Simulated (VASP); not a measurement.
# NaSe (Fm-3m) in VASP: notebook

The runs below take NaSe through relaxation of cell and atoms, with BLYP+D3(BJ), PBEsol.

Everything below comes from runs of VASP 6.6.1. Logs are shortened: lines on timing, memory, paths and dates and some standing lists are left out, and cuts for length are marked.

## 1. The structure

Symmetry: Fm-3m, No. 225, cubic system. The conventional cell has a = 5.987 Å, b = 5.987 Å, c = 5.987 Å, α = 90.00°, β = 90.00°, γ = 90.00°. Around Na (site symmetry m-3m) lie 6 Se at 2.99 Å. Around Se (site symmetry m-3m) lie 6 Na at 2.99 Å.

The cell comes from a database or a generator and needn't be the stable form of this composition.

## 2. Relaxation of cell and atoms, BLYP+D3(BJ)

INCAR

```
SYSTEM = NaSe
  PREC = Accurate
  ENCUT = 600
  EDIFF = 1E-6
  ISMEAR = -1
  SIGMA = 0.05
  LREAL = .FALSE.
  LASPH = .TRUE.
  NELM = 100
  ALGO = Normal
  ISIF = 3
  LWAVE = .FALSE.
  LCHARG = .FALSE.
  GGA = B5
  ALDAX = 1.0
  AGGAX = 1.0
  AGGAC = 1.0
  ALDAC = 0.0
  IVDW = 12
  VDW_S6 = 1.0
  VDW_S8 = 2.6996
  VDW_A1 = 0.4298
  VDW_A2 = 4.2359
  IBRION = 2
  NSW = 80
  EDIFFG = -0.01
```

KPOINTS

```
regular mesh
0
G
  10 10 10
  0 0 0
```

POSCAR

```
NaSe
1.0
    0.0000000000      2.9932610000      2.9932610000
    2.9932610000      0.0000000000      2.9932610000
    2.9932610000      2.9932610000      0.0000000000
Na Se
1 1
Direct
    0.0000000000      0.0000000000      0.0000000000
    0.5000000000      0.5000000000      0.5000000000
```

Potentials or basis: VASP PAW PBE potentials, release 64 (Na_pv, Se).

Command:

```console
cat potpaw_PBE.64/Na_pv/POTCAR potpaw_PBE.64/Se/POTCAR > POTCAR
mpirun -np 1 vasp_std > vasp.out
```

OUTCAR:

```text
SYSTEM = NaSe
   PREC = Accurate
   ENCUT = 600
   EDIFF = 1E-6
   ISMEAR = -1
   LREAL = .FALSE.
   LASPH = .TRUE.
   NELM = 100
   ISIF = 3
   GGA = B5
   IVDW = 12
   IBRION = 2
   NSW = 80
   EDIFFG = -0.01
 IVDW          = 12

 ion  position               nearest neighbor table
   1  0.000  0.000  0.000-
   2  0.500  0.500  0.500-

  LATTYP: Found a face centered cubic cell.
 ALAT       =     5.9865220000

  Lattice vectors:

 A1 = (   0.0000000000,   2.9932610000,   2.9932610000)
 A2 = (   2.9932610000,   0.0000000000,   2.9932610000)
 A3 = (   2.9932610000,   2.9932610000,   0.0000000000)

Analysis of symmetry for initial positions (statically):
=====================================================================
 Subroutine PRICEL returns:
 Original cell was already a primitive cell.

 Routine SETGRP: Setting up the symmetry group for a
 face centered cubic supercell.

 Subroutine GETGRP returns: Found 48 space group operations
 (whereof 48 operations were pure point group operations)
 out of a pool of 48 trial point group operations.

The static configuration has the point symmetry O_h .

Analysis of symmetry for dynamics (positions and initial velocities):
=====================================================================
 Subroutine PRICEL returns:
 Original cell was already a primitive cell.

 Routine SETGRP: Setting up the symmetry group for a
 face centered cubic supercell.

 Subroutine GETGRP returns: Found 48 space group operations
 (whereof 48 operations were pure point group operations)
 out of a pool of 48 trial point group operations.

The dynamic configuration has the point symmetry O_h .

 Subroutine INISYM returns: Found 48 space group operations
 (whereof 48 operations are pure point group operations),
 and found     1 'primitive' translations

----------------------------------------------------------------------------------------

                                     Primitive cell

  volume of cell :      53.6369

  direct lattice vectors                    reciprocal lattice vectors
     0.000000000  2.993261000  2.993261000    -0.167041898  0.167041898  0.167041898
     2.993261000  0.000000000  2.993261000     0.167041898 -0.167041898  0.167041898
     2.993261000  2.993261000  0.000000000     0.167041898  0.167041898 -0.167041898

  length of vectors
     4.233110302  4.233110302  4.233110302     0.289325055  0.289325055  0.289325055

  position of ions in fractional coordinates (direct lattice)
     0.000000000  0.000000000  0.000000000
     0.500000000  0.500000000  0.500000000

  ion indices of the primitive-cell ions
   primitive index   ion index
                 1           1
                 2           2

----------------------------------------------------------------------------------------

 KPOINTS: regular mesh

Automatic generation of k-mesh.
 Grid dimensions read from file:
 generate k-points for:   10   10   10

 Generating k-lattice:

  Cartesian coordinates                     Fractional coordinates (reciprocal lattice)
    -0.016704190  0.016704190  0.016704190     0.100000000  0.000000000  0.000000000
     0.016704190 -0.016704190  0.016704190     0.000000000  0.100000000  0.000000000
     0.016704190  0.016704190 -0.016704190     0.000000000  0.000000000  0.100000000

  Length of vectors
     0.028932506  0.028932506  0.028932506

  Shift w.r.t. Gamma in fractional coordinates (k-lattice)
     0.000000000  0.000000000  0.000000000

 Subroutine IBZKPT returns following result:
 ===========================================

 Found     47 irreducible k-points:

 Following reciprocal coordinates:
            Coordinates               Weight
  0.000000  0.000000  0.000000      1.000000
  0.100000  0.000000  0.000000      8.000000
  0.200000  0.000000  0.000000      8.000000
  0.300000  0.000000  0.000000      8.000000
  0.400000  0.000000  0.000000      8.000000
  0.500000  0.000000  0.000000      4.000000
[... 16 lines left out ...]
  0.300000  0.300000  0.000000      6.000000
  0.400000  0.300000  0.000000     24.000000
 [... further k-points ...]
   k-points           NKPTS =     47   k-points in BZ     NKDIM =     47   number of bands    NBANDS=     10
   number of dos      NEDOS =    301   number of ions     NIONS =      2
   total plane-waves  NPLWV =  46656
   dimension x,y,z NGX =    36 NGY =   36 NGZ =   36
   dimension x,y,z NGXF=    72 NGYF=   72 NGZF=   72
   ions per type =               1   1
   NGX,Y,Z   is equivalent  to a cutoff of  14.14, 14.14, 14.14 a.u.
   NGXF,Y,Z  is equivalent  to a cutoff of  28.28, 28.28, 28.28 a.u.
 SYSTEM =  NaSe
   PREC   = accura    normal or accurate (medium, high low for compatibility)
   ISTART =      0    job   : 0-new  1-cont  2-samecut
   ICHARG =      2    charge: 1-file 2-atom 10-const
   ISPIN  =      1    spin polarized calculation?
   LNONCOLLINEAR =      F non collinear calculations
   LSORBIT =      F    spin-orbit coupling
   LASPH  =      T    aspherical Exc in radial PAW
   ENCUT  =  600.0 eV  44.10 Ry    6.64 a.u.   8.45  8.45  8.45*2*pi/ulx,y,z
   NELM   =    100;   NELMIN=  2; NELMDL= -5     # of ELM steps
   EDIFF  = 0.1E-05   stopping-criterion for ELM
   LREAL  =      F    real-space projection
   EDIFFG = -.1E-01   stopping-criterion for IOM
   NSW    =     80    number of steps for IOM
   IBRION =      2    ionic relax: 0-MD 1-quasi-New 2-CG
   NFREE  =      1    steps in history (QN), initial steepest desc. (CG)
   ISIF   =      3    stress and relaxation
   ISYM   =      2    0-nonsym 1-usesym 2-fastsym
   POTIM  = 0.5000    time-step for ionic-motion
   TEBEG  =    0.0;   TEEND  =   0.0 temperature during run
   PSTRESS=    0.0 pullay stress
   NELECT =      13.0000    total number of electrons
   NUPDOWN=      -1.0000    fix difference up-down
   EMIN   =  10.00;   EMAX   =-10.00  energy-range for DOS
   EFERMI =   0.00;   METHOD = LEGACY
   ISMEAR =    -1;   SIGMA  =   0.05  broadening in eV -4-tet -1-fermi 0-gaus
   EFERMI_NEDOS =   21; number of points for ismear=-14 and -15
   IALGO  =     38    algorithm
   IMIX   =      4    mixing-type and parameters
     AMIX     =   0.40;   BMIX     =  1.00
     AMIX_MAG =   1.60;   BMIX_MAG =  1.00
  volume/ion in A,a.u.               =      26.82       180.98
  Fermi-wavevector in a.u.,A,eV,Ry     =   1.020708  1.928858 14.175149  1.041844
  Thomas-Fermi vector in A             =   2.154292
   LORBIT       =      0    0 simple, 1 ext, 2 COOP (PROOUT), +10 PAW based schemes
   GGA     = B5    functional components
   LHFCALC =     F    Hartree Fock is set to
   AEXX    =    0.0000 exact exchange contribution
   IVDW    =    12    specifies the selected vdW correction
   LEPSILON=     F    determine dielectric tensor
   LRPA    =     F    only Hartree local field effects (RPA)
 conjugate gradient relaxation of ions
 non-spin polarized calculation
  energy-cutoff  :      600.00
  volume of cell :       53.64
 maximum number of plane-waves:      1816
 NGX is ok and might be reduce to    36
   NGX = 17   NGY = 17   NGZ = 17

--------------------------------------- Ionic step        1  -------------------------------------------

 number of electron      13.0000007 magnetization

 Free energy of the ion-electron system (eV)
  ---------------------------------------------------
  ext. energy  EPLUGINS =         0.00000000
  ---------------------------------------------------
  free energy    TOTEN  =        -5.07669536 eV

  energy without entropy =       -5.04365189  energy(sigma->0) =       -5.06017363

------------------------ aborting loop because EDIFF is reached ----------------------------------------

 Edisp (eV)   -1.16973

 E8    (eV) :    -0.8694

  FORCE on cell =-STRESS in cart. coord.  units (eV):
  Direction    XX          YY          ZZ          XY          YZ          ZX
  --------------------------------------------------------------------------------------
  -------------------------------------------------------------------------------------
  Total      -1.00119    -1.00119    -1.00119     0.00000     0.00000     0.00000
  in kB     -29.90635   -29.90635   -29.90635     0.00000     0.00000     0.00000
  external pressure =      -29.91 kB  Pullay stress =        0.00 kB
[... 101 lines left out ...]
  energy  without entropy=       -6.2884841514  energy(sigma->0) =       -6.30240709

--------------------------------------- Ionic step        4  -------------------------------------------

 number of electron      13.0000005 magnetization

 Free energy of the ion-electron system (eV)
  ---------------------------------------------------
  ext. energy  EPLUGINS =         0.00000000
  ---------------------------------------------------
  free energy    TOTEN  =        -4.96940066 eV

  energy without entropy =       -4.94188322  energy(sigma->0) =       -4.95564194

 E-fermi :   1.1844     XC(G=0):  -8.1750

 val. band max:        1.1546594137   @ k =   0.4000   0.1000   0.0000
 cond. band min:       1.2025915451   @ k =   0.5000   0.1000   0.0000
 fundamental gap:      0.0479321313
 Fermi energy:         1.1843830613

 k-point     1 :       0.0000    0.0000    0.0000
  band No.  band energies     occupation
      1     -21.2105      2.00000
      2     -21.2105      2.00000
      3     -21.2105      2.00000
      4     -10.5395      2.00000
      5       1.7367      0.00003
      6       1.7367      0.00003
      7       1.7367      0.00003
      8       5.8532      0.00000
      9      10.2447      0.00000
     10      10.2447      0.00000
[... 287 lines left out ...]
 k-point    24 :       0.4000    0.3000    0.0000
  band No.  band energies     occupation
      1     -21.2268      2.00000
      2     -21.2168      2.00000
      3     -21.2162      2.00000
      4      -9.9328      2.00000
      5      -0.7130      2.00000
      6       0.7127      1.99984
      7       0.8645      1.99667
      8       7.5266      0.00000
      9       7.9056      0.00000
     10      11.1323      0.00000

 [... further k-points ...]

------------------------ aborting loop because EDIFF is reached ----------------------------------------

 Edisp (eV)   -1.34719

 E8    (eV) :    -1.0015

  FORCE on cell =-STRESS in cart. coord.  units (eV):
  Direction    XX          YY          ZZ          XY          YZ          ZX
  --------------------------------------------------------------------------------------
  -------------------------------------------------------------------------------------
  Total       0.00722     0.00722     0.00722     0.00000     0.00000    -0.00000
  in kB       0.24638     0.24638     0.24638     0.00000     0.00000    -0.00000
  external pressure =        0.25 kB  Pullay stress =        0.00 kB
[... 17 lines left out ...]
  FREE ENERGIE OF THE ION-ELECTRON SYSTEM (eV)
  ---------------------------------------------------
  free  energy   TOTEN  =        -6.3165915931 eV

  energy  without entropy=       -6.2890741561  energy(sigma->0) =       -6.30283287

 reached required accuracy - stopping structural energy minimisation
```

Wall time 78 s (1 thread of Intel Xeon Platinum 8375C at 2.90GHz (Ice Lake), shared host); peak memory 0.24 GiB.

Results:

```yaml
Free_energy: -6.3166 eV
Relaxed_volume: 23.48 Å³/atom
Relaxed_cell: a = 4.049 Å, b = 4.049 Å, c = 4.049 Å, α = 60.00°, β = 60.00°, γ = 60.00°
Space_group_after_relaxing_to_0.05_Å: Fm-3m (No. 225)
Energy_gained_by_relaxing: 35.1 meV/atom
Ionic_steps: 4
Pressure_after_relaxing: 0.0 GPa
Band_gap_on_the_k_mesh: none (metal or under the smearing width)
Dispersion_energy_per_atom: -0.674 eV
```

The path:
```csv
step,energy change (eV),largest force (eV/Å),pressure (GPa),volume (Å³)
1,0.0000,0.0000,-2.99,53.64
2,-0.0553,0.0000,-1.56,49.84
3,-0.0699,0.0000,-0.23,47.35
4,-0.0702,0.0000,0.02,46.95
```

Final structure:
```yaml
crystal:
  lattice:
    - [0.00000, 2.86339, 2.86339]
    - [2.86339, 0.00000, 2.86339]
    - [2.86339, 2.86339, 0.00000]
  atoms:
    - { symbol: Na, position: [0.00000, 0.00000, 0.00000] }
    - { symbol: Se, position: [0.50000, 0.50000, 0.50000] }
```

Caveat: the PAW data sets were made with another functional, which shifts forces and pressure a little; pairwise dispersion overbinds metals, which lowers pressure and volume.

## 3. Relaxation of cell and atoms, PBEsol

INCAR

```
SYSTEM = NaSe
  PREC = Accurate
  ENCUT = 600
  EDIFF = 1E-7
  ISMEAR = -1
  SIGMA = 0.05
  LREAL = .False.
  LASPH = .True.
  NELM = 100
  ALGO = Normal
  ISIF = 3
  LWAVE = .False.
  LCHARG = .False.
  GGA = PS
  IBRION = 2
  NSW = 80
  EDIFFG = -0.01
```

KPOINTS

```
regular mesh
0
Gamma
  10 10 10
  0 0 0
```

POSCAR is that of step 2.

Potentials or basis: VASP PAW PBE potentials, release 64 (Na_pv, Se).

Command:

```console
cat potpaw_PBE.64/Na_pv/POTCAR potpaw_PBE.64/Se/POTCAR > POTCAR
mpirun -np 1 vasp_std > vasp.out
```

Wall time 60 s (1 thread of Intel Xeon Platinum 8375C at 2.90GHz (Ice Lake), shared host); peak memory 0.23 GiB.

The run converged. Its results:

| Property | Result |
| --- | --- |
| Free energy | -5.9803 eV |
| Relaxed volume | 24.75 Å³/atom |
| Relaxed cell | a = 4.121 Å, b = 4.121 Å, c = 4.121 Å, α = 60.00°, β = 60.00°, γ = 60.00° |
| Space group after relaxing (to 0.05 Å) | Fm-3m (No. 225) |
| Energy gained by relaxing | 11.9 meV/atom |
| Ionic steps | 4 |
| Pressure after relaxing | 0.0 GPa |
| Band gap on the k mesh | none (metal or under the smearing width) |

The path:
```csv
step,energy change (eV),largest force (eV/Å),pressure (GPa),volume (Å³)
1,0.0000,0.0000,-1.70,53.64
2,-0.0180,0.0000,-0.91,51.46
3,-0.0237,0.0000,-0.09,49.68
4,-0.0238,0.0000,0.01,49.49
```

Final structure:
```
Na Se
1.0
     0.00000    2.91414    2.91414
     2.91414    0.00000    2.91414
     2.91414    2.91414    0.00000
Na Se
1 1
Direct
  0.00000 0.00000 0.00000
  0.50000 0.50000 0.50000
```

Levels at points of the mesh, in eV from the Fermi level:
| k point | band 4 | band 5 | band 6 | band 7 | band 8 | band 9 | band 10 |
| --- | --- | --- | --- | --- | --- | --- | --- |
| (0.00, 0.00, 0.00) | -11.60 | 0.52 | 0.52 | 0.52 | 4.09 | 8.80 | 8.80 |
| (0.50, 0.00, 0.00) | -11.03 | -2.54 | 0.09 | 0.09 | 5.40 | 8.60 | 8.60 |
| (0.50, 0.50, 0.00) | -10.92 | -2.18 | -0.51 | -0.51 | 5.36 | 5.68 | 11.21 |

Caveat: the PAW data sets were made with another functional, which shifts forces and pressure a little.
